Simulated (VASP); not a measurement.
Input of a VASP 6.6.1 run:

Contents of INCAR:

```
  ALGO = Normal
  EDIFF = 1E-6
  ENCUT = 520
  GGA = PE
  ISIF = 2
  ISMEAR = 0
  LASPH = True
  LCHARG = False
  LREAL = False
  LWAVE = False
  NBANDS = 22
  NELM = 100
  PREC = Accurate
  SIGMA = 0.1
```

The input KPOINTS:

```
k-points
0
Gamma
  6 6 6
```

The input POSCAR:

```
LuSb
1.0
    0.0000000000      3.0393310000      3.0393310000
    3.0393310000      0.0000000000      3.0393310000
    3.0393310000      3.0393310000      0.0000000000
Lu Sb
1 1
Direct
    0.0000000000      0.0000000000      0.0000000000
    0.5000000000      0.5000000000      0.5000000000
```

Potentials or basis: VASP PAW PBE potentials, release 64 (Lu, Sb).

The run is started by

```bash
$ cat potpaw_PBE.64/Lu/POTCAR potpaw_PBE.64/Sb/POTCAR > POTCAR
$ mpirun -np 1 vasp_std > vasp.out
```

Question: Estimate the band gap on the k mesh.

Answer: None (metal or under the smearing width).

Question: Estimate the pressure.

Answer: 0.7 GPa.

Spin-orbit coupling is left out, which matters for the levels of Lu, Sb.

Time and hardware: the PBE single point behind this (2 atoms in its input) took 17 s on one MPI rank of Intel Xeon Platinum 8375C (Ice Lake). The host was shared, so the time is rough.
